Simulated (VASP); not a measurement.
# MnBr2 (P-3m1) in VASP: single point with PBEsol

Aim: the single point of MnBr2 with PBEsol.

Program: VASP 6.6.1. These are calculated values, not measurements. Logs are shortened: lines on timing, memory, paths and dates and some standing lists are left out, and cuts for length are marked.

## Step 1: The cell of the first run

The structure is trigonal, space group P-3m1 (No. 164). Conventional cell: a = 3.820 Å, b = 3.820 Å, c = 6.190 Å, α = 90.00°, β = 90.00°, γ = 120.00°. Mn (site symmetry -3m) has 6 Br at 2.69 Å within 3.6 Å. Within 3.6 Å of Br (site symmetry 3m) lie 3 Mn at 2.69 Å.

## Step 2: Single point, PBEsol

POSCAR

```
MnBr2
1.0
    3.8200000000      0.0000000000      0.0000000000
   -1.9100000000      3.3082170425      0.0000000000
    0.0000000000      0.0000000000      6.1900000000
Mn Br
1 2
Direct
    0.0000000000      0.0000000000      0.0000000000
    0.3333333333      0.6666666667      0.2500000000
    0.6666666667      0.3333333333      0.7500000000
```

INCAR.step1

```
SYSTEM = MnBr2
  ALGO = Normal
  EDIFF = 1E-6
  ENCUT = 520
  GGA = PS
  ISIF = 2
  ISMEAR = -1
  LASPH = .TRUE.
  LCHARG = .TRUE.
  LMAXMIX = 4
  LREAL = .FALSE.
  LWAVE = .FALSE.
  NBANDS = 20
  NELM = 80
  PREC = Accurate
  SIGMA = 0.03
```

KPOINTS.step1

```
k-points
0
G
  8 8 4
  0 0 0
```

INCAR.step2

```
SYSTEM = MnBr2
  ALGO = Normal
  EDIFF = 1E-6
  ENCUT = 520
  GGA = PS
  ICHARG = 11
  ISIF = 2
  ISMEAR = -5
  LASPH = .TRUE.
  LCHARG = .FALSE.
  LMAXMIX = 4
  LORBIT = 11
  LREAL = .FALSE.
  LWAVE = .FALSE.
  NEDOS = 1001
  NELM = 80
  PREC = Accurate
  SIGMA = 0.03
```

KPOINTS.step2

```
k-points
0
G
  12 12 6
  0 0 0
```

Potentials or basis: VASP PAW PBE potentials, release 64 (Mn_pv, Br).

On the command line:

```
> cat potpaw_PBE.64/Mn_pv/POTCAR potpaw_PBE.64/Br/POTCAR > POTCAR
> cp INCAR.step1 INCAR
> cp KPOINTS.step1 KPOINTS
> mpirun -np 1 vasp_std > vasp.out
> cp INCAR.step2 INCAR
> cp KPOINTS.step2 KPOINTS
> mpirun -np 1 vasp_std > vasp.out
```

OUTCAR:

```text
SYSTEM = MnBr2
   EDIFF = 1E-6
   ENCUT = 520
   GGA = PS
   ICHARG = 11
   ISIF = 2
   ISMEAR = -5
   LASPH = .TRUE.
   LORBIT = 11
   LREAL = .FALSE.
   NELM = 80
   PREC = Accurate

 ion  position               nearest neighbor table
   1  0.000  0.000  0.000-   2 2.69   3 2.69   3 2.69   2 2.69   3 2.69   2 2.69
   2  0.333  0.667  0.250-   1 2.69   1 2.69   1 2.69
   3  0.667  0.333  0.750-   1 2.69   1 2.69   1 2.69

  LATTYP: Found a hexagonal cell.
 ALAT       =     3.8200000000
 C/A-ratio  =     1.6204188482

  Lattice vectors:

 A1 = (   3.8200000000,   0.0000000000,   0.0000000000)
 A2 = (  -1.9100000000,   3.3082170425,   0.0000000000)
 A3 = (   0.0000000000,   0.0000000000,   6.1900000000)

Analysis of symmetry for initial positions (statically):
=====================================================================
 Subroutine PRICEL returns:
 Original cell was already a primitive cell.

 Routine SETGRP: Setting up the symmetry group for a
 hexagonal supercell.

 Subroutine GETGRP returns: Found 12 space group operations
 (whereof 12 operations were pure point group operations)
 out of a pool of 24 trial point group operations.

The static configuration has the point symmetry D_3d.

Analysis of symmetry for dynamics (positions and initial velocities):
=====================================================================
 Subroutine PRICEL returns:
 Original cell was already a primitive cell.

 Routine SETGRP: Setting up the symmetry group for a
 hexagonal supercell.

 Subroutine GETGRP returns: Found 12 space group operations
 (whereof 12 operations were pure point group operations)
 out of a pool of 24 trial point group operations.

The dynamic configuration has the point symmetry D_3d.

 Subroutine INISYM returns: Found 12 space group operations
 (whereof 12 operations are pure point group operations),
 and found     1 'primitive' translations

----------------------------------------------------------------------------------------

                                     Primitive cell

  volume of cell :      78.2254

  direct lattice vectors                    reciprocal lattice vectors
     3.820000000  0.000000000  0.000000000     0.261780105  0.151138814  0.000000000
    -1.910000000  3.308217042  0.000000000     0.000000000  0.302277628  0.000000000
     0.000000000  0.000000000  6.190000000     0.000000000  0.000000000  0.161550889

  length of vectors
     3.820000000  3.820000000  6.190000000     0.302277628  0.302277628  0.161550889

  position of ions in fractional coordinates (direct lattice)
     0.000000000  0.000000000  0.000000000
     0.333333333  0.666666667  0.250000000
     0.666666667  0.333333333  0.750000000

  ion indices of the primitive-cell ions
   primitive index   ion index
                 1           1
                 2           2
                 3           3

----------------------------------------------------------------------------------------

 KPOINTS: k-points

Automatic generation of k-mesh.
 Grid dimensions read from file:
 generate k-points for:   12   12    6

 Generating k-lattice:

  Cartesian coordinates                     Fractional coordinates (reciprocal lattice)
     0.021815009  0.012594901  0.000000000     0.083333333 -0.000000000  0.000000000
     0.000000000  0.025189802  0.000000000     0.000000000  0.083333333  0.000000000
     0.000000000  0.000000000  0.026925148     0.000000000  0.000000000  0.166666667

  Length of vectors
     0.025189802  0.025189802  0.026925148

  Shift w.r.t. Gamma in fractional coordinates (k-lattice)
     0.000000000  0.000000000  0.000000000

 TETIRR: Found   1229 inequivalent tetrahedra from     5184

 Subroutine IBZKPT returns following result:
 ===========================================

 Found    100 irreducible k-points:

 Following reciprocal coordinates:
            Coordinates               Weight
  0.000000  0.000000  0.000000      1.000000
  0.083333 -0.000000  0.000000      6.000000
  0.166667 -0.000000  0.000000      6.000000
  0.250000  0.000000  0.000000      6.000000
  0.333333 -0.000000  0.000000      6.000000
  0.416667 -0.000000  0.000000      6.000000
[... 16 lines left out ...]
  0.166667 -0.000000  0.166667      6.000000
  0.000000  0.166667  0.166667      6.000000
 [... further k-points ...]
   k-points           NKPTS =    100   k-points in BZ     NKDIM =    100   number of bands    NBANDS=     17
   number of dos      NEDOS =   1001   number of ions     NIONS =      3
   total plane-waves  NPLWV =  37632
   dimension x,y,z NGX =    28 NGY =   28 NGZ =   48
   dimension x,y,z NGXF=    56 NGYF=   56 NGZF=   96
   ions per type =               1   2
   NGX,Y,Z   is equivalent  to a cutoff of  12.19, 12.19, 12.89 a.u.
   NGXF,Y,Z  is equivalent  to a cutoff of  24.37, 24.37, 25.78 a.u.
 SYSTEM =  MnBr2
   PREC   = accura    normal or accurate (medium, high low for compatibility)
   ISTART =      0    job   : 0-new  1-cont  2-samecut
   ICHARG =     11    charge: 1-file 2-atom 10-const
   ISPIN  =      1    spin polarized calculation?
   LNONCOLLINEAR =      F non collinear calculations
   LSORBIT =      F    spin-orbit coupling
   LASPH  =      T    aspherical Exc in radial PAW
   ENCUT  =  520.0 eV  38.22 Ry    6.18 a.u.   7.10  7.10 11.51*2*pi/ulx,y,z
   NELM   =     80;   NELMIN=  2; NELMDL=  0     # of ELM steps
   EDIFF  = 0.1E-05   stopping-criterion for ELM
   LREAL  =      F    real-space projection
   EDIFFG = 0.1E-04   stopping-criterion for IOM
   NSW    =      0    number of steps for IOM
   IBRION =     -1    ionic relax: 0-MD 1-quasi-New 2-CG
   NFREE  =      0    steps in history (QN), initial steepest desc. (CG)
   ISIF   =      2    stress and relaxation
   ISYM   =      2    0-nonsym 1-usesym 2-fastsym
   POTIM  = 0.5000    time-step for ionic-motion
   TEBEG  =    0.0;   TEEND  =   0.0 temperature during run
   PSTRESS=    0.0 pullay stress
   NELECT =      27.0000    total number of electrons
   NUPDOWN=      -1.0000    fix difference up-down
   EMIN   =  10.00;   EMAX   =-10.00  energy-range for DOS
   EFERMI =   0.00;   METHOD = LEGACY
   ISMEAR =    -5;   SIGMA  =   0.03  broadening in eV -4-tet -1-fermi 0-gaus
   EFERMI_NEDOS =   21; number of points for ismear=-14 and -15
   IALGO  =     38    algorithm
   IMIX   =      4    mixing-type and parameters
     AMIX     =   0.40;   BMIX     =  1.00
     AMIX_MAG =   1.60;   BMIX_MAG =  1.00
  volume/ion in A,a.u.               =      26.08       175.96
  Fermi-wavevector in a.u.,A,eV,Ry     =   1.148365  2.170096 17.942588  1.318743
  Thomas-Fermi vector in A             =   2.285041
   LORBIT       =     11    0 simple, 1 ext, 2 COOP (PROOUT), +10 PAW based schemes
   GGA     = PS    functional components
   LHFCALC =     F    Hartree Fock is set to
   AEXX    =    0.0000 exact exchange contribution
   IVDW    =     0    specifies the selected vdW correction
   LEPSILON=     F    determine dielectric tensor
   LRPA    =     F    only Hartree local field effects (RPA)
 non-spin polarized calculation
 Fermi weights with tetrahedron method with Bloechl corrections
  energy-cutoff  :      520.00
  volume of cell :       78.23
 maximum number of plane-waves:      2124

 number of electron      27.0000013 magnetization

 Free energy of the ion-electron system (eV)
  ---------------------------------------------------
  ext. energy  EPLUGINS =         0.00000000
  ---------------------------------------------------
  free energy    TOTEN  =       -12.80457668 eV

  energy without entropy =      -12.80457668  energy(sigma->0) =      -12.80457668

 E-fermi :   2.8115     XC(G=0):  -9.1869

 val. band max:        2.8138654322   @ k =   0.3333   0.3333   0.0000
 cond. band min:       2.8111037158   @ k =   0.3333   0.1667   0.1667
 fundamental gap:     -0.0027617164
 Fermi energy:         2.8115415019

 k-point     1 :       0.0000    0.0000    0.0000
  band No.  band energies     occupation
      1     -44.8235      2.00000
      2     -44.7497      2.00000
      3     -44.7497      2.00000
      4     -13.3347      2.00000
      5     -12.6918      2.00000
      6      -2.9173      2.00000
[... 9 lines left out ...]
     16       3.4568      0.00000
     17       5.1596      0.00000

 k-point     2 :       0.0833   -0.0000    0.0000
  band No.  band energies     occupation
      1     -44.8235      2.00000
      2     -44.7500      2.00000
      3     -44.7498      2.00000
      4     -13.3015      2.00000
      5     -12.6795      2.00000
      6      -2.8541      2.00000
[... 9 lines left out ...]
     16       3.4441      0.00000
     17       5.4808      0.00000

 k-point     3 :       0.1667   -0.0000    0.0000
  band No.  band energies     occupation
      1     -44.8233      2.00000
      2     -44.7509      2.00000
      3     -44.7500      2.00000
      4     -13.2076      2.00000
      5     -12.6471      2.00000
      6      -2.6729      2.00000
[... 9 lines left out ...]
     16       3.4288      0.00000
     17       6.2346      0.00000

 k-point     4 :       0.2500    0.0000    0.0000
  band No.  band energies     occupation
      1     -44.8232      2.00000
      2     -44.7520      2.00000
      3     -44.7503      2.00000
      4     -13.0696      2.00000
      5     -12.6064      2.00000
      6      -2.4111      2.00000
[... 9 lines left out ...]
     16       3.4502      0.00000
     17       6.9874      0.00000
[... 343 lines left out ...]
      1     -44.8235      2.00000
      2     -44.7500      2.00000
      3     -44.7498      2.00000
      4     -13.2681      2.00000
      5     -12.7215      2.00000
      6      -2.7097      2.00000
[... 9 lines left out ...]
     16       3.4322      0.00000
     17       5.8049      0.00000

 k-point    23 :       0.1667   -0.0000    0.1667
  band No.  band energies     occupation
      1     -44.8233      2.00000
      2     -44.7509      2.00000
      3     -44.7500      2.00000
      4     -13.1757      2.00000
      5     -12.6860      2.00000
      6      -2.5473      2.00000
[... 9 lines left out ...]
     16       3.4913      0.00000
     17       6.4639      0.00000

 k-point    24 :       0.0000    0.1667    0.1667
  band No.  band energies     occupation
      1     -44.8233      2.00000
      2     -44.7509      2.00000
      3     -44.7500      2.00000
      4     -13.1774      2.00000
      5     -12.6838      2.00000
      6      -2.5699      2.00000
[... 9 lines left out ...]
     16       3.3799      0.00000
     17       6.4290      0.00000

 [... further k-points ...]

------------------------ aborting loop because EDIFF is reached ----------------------------------------

  FORCE on cell =-STRESS in cart. coord.  units (eV):
  Direction    XX          YY          ZZ          XY          YZ          ZX
  --------------------------------------------------------------------------------------
  -------------------------------------------------------------------------------------
  Total       -6.2664237     -6.2664237     -4.7583017      0.0000000      0.0000000      0.0000000
  in kB     -128.3459985   -128.3459985    -97.4573395      0.0000000      0.0000000      0.0000000
  external PRESSURE =    -118.0497789 kB  Pullay stress =       0.0000000 kB

 VOLUME and BASIS-vectors are now :
 -----------------------------------------------------------------------------
  energy-cutoff  :      520.00
  volume of cell :       78.23
      direct lattice vectors                 reciprocal lattice vectors
     3.820000000  0.000000000  0.000000000     0.261780105  0.151138814  0.000000000
    -1.910000000  3.308217042  0.000000000     0.000000000  0.302277628  0.000000000
     0.000000000  0.000000000  6.190000000     0.000000000  0.000000000  0.161550889

 POSITION                                       TOTAL-FORCE (eV/Angst)
 -----------------------------------------------------------------------------------
      0.00000      0.00000      0.00000        -0.000000      0.000000      0.000000
     -0.00000      2.20548      1.54750         0.000000      0.000000     -1.746182
      1.91000      1.10274      4.64250        -0.000000      0.000000      1.746182
 -----------------------------------------------------------------------------------
    total drift:                               -0.000000     -0.000000     -0.000000

  FREE ENERGIE OF THE ION-ELECTRON SYSTEM (eV)
  ---------------------------------------------------
  free  energy   TOTEN  =       -12.8045766787 eV

  energy  without entropy=      -12.8045766787  energy(sigma->0) =      -12.80457668

 total charge

# of ion       s       p       d       tot
------------------------------------------
    1        0.181   6.125   5.079  11.385
    2        1.606   3.146   0.024   4.775
    3        1.606   3.146   0.024   4.775
--------------------------------------------------
tot          3.393  12.417   5.126  20.936
```

Run time: 44 s. Hardware: 1 thread of Intel Xeon 6975P-C (Granite Rapids), shared host; peak memory 0.27 GiB.

Results:

```yaml
Valence_electrons_inside_the_program's_atomic_spheres: Mn 11.38; Br 4.78
```

Caveat: the PAW data sets were made with another functional, which shifts forces and pressure a little; this functional lacks dispersion, which binds the layers, so the pressure and a relaxed spacing across them are unreliable; an odd number of electrons without spin polarisation forces a metal; a magnetic or distorted state may lie lower; the run has no spin polarisation; semilocal functionals often make such compounds metallic where correlation or magnetic order opens a gap, which also shifts bond lengths; tetrahedron occupations give inexact forces and stress in metals.
